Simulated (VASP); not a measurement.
TaRu: equation of state with LDA

Crystal: TaRu.

```
CELL_PARAMETERS angstrom
3.12359 0.00000 0.00000
0.00000 3.12359 0.00000
0.00000 0.00000 3.12359
ATOMIC_POSITIONS crystal
Ta 0.50000 0.50000 0.50000
Ru 0.00000 0.00000 0.00000
```

| Quantity | Value |
| --- | --- |
| Program | VASP 6.6.1 |
| Task | equation of state |
| Functional | LDA |
| Potentials or basis | VASP PAW LDA potentials, release 64 (Ta_pv, Ru_pv) |
| Cutoff | 520 eV |
| k mesh | 8 × 8 × 8 |
| Occupations | fermi-dirac, width 0.05 eV |
| Spin | no spin polarisation |

The equilibrium volume is 15.25 Å³/atom. The bulk modulus is 284 GPa and the pressure derivative of the bulk modulus is 4.2 (rough: it moves with the points fitted).

Energy against volume, from the lowest point:
| volume (Å³/atom) | energy (meV/atom) |
| --- | --- |
| 14.629 | 23.77 |
| 14.933 | 5.88 |
| 15.238 | 0.00 |
| 15.543 | 4.96 |
| 15.848 | 19.70 |

All runs of the series together: 43 s on 1 thread of Intel(R) Xeon(R) Platinum 8259CL CPU @ 2.50GHz (Skylake/Cascade Lake), on a shared host.

Spin-orbit coupling is left out, which matters for the levels of Ta.
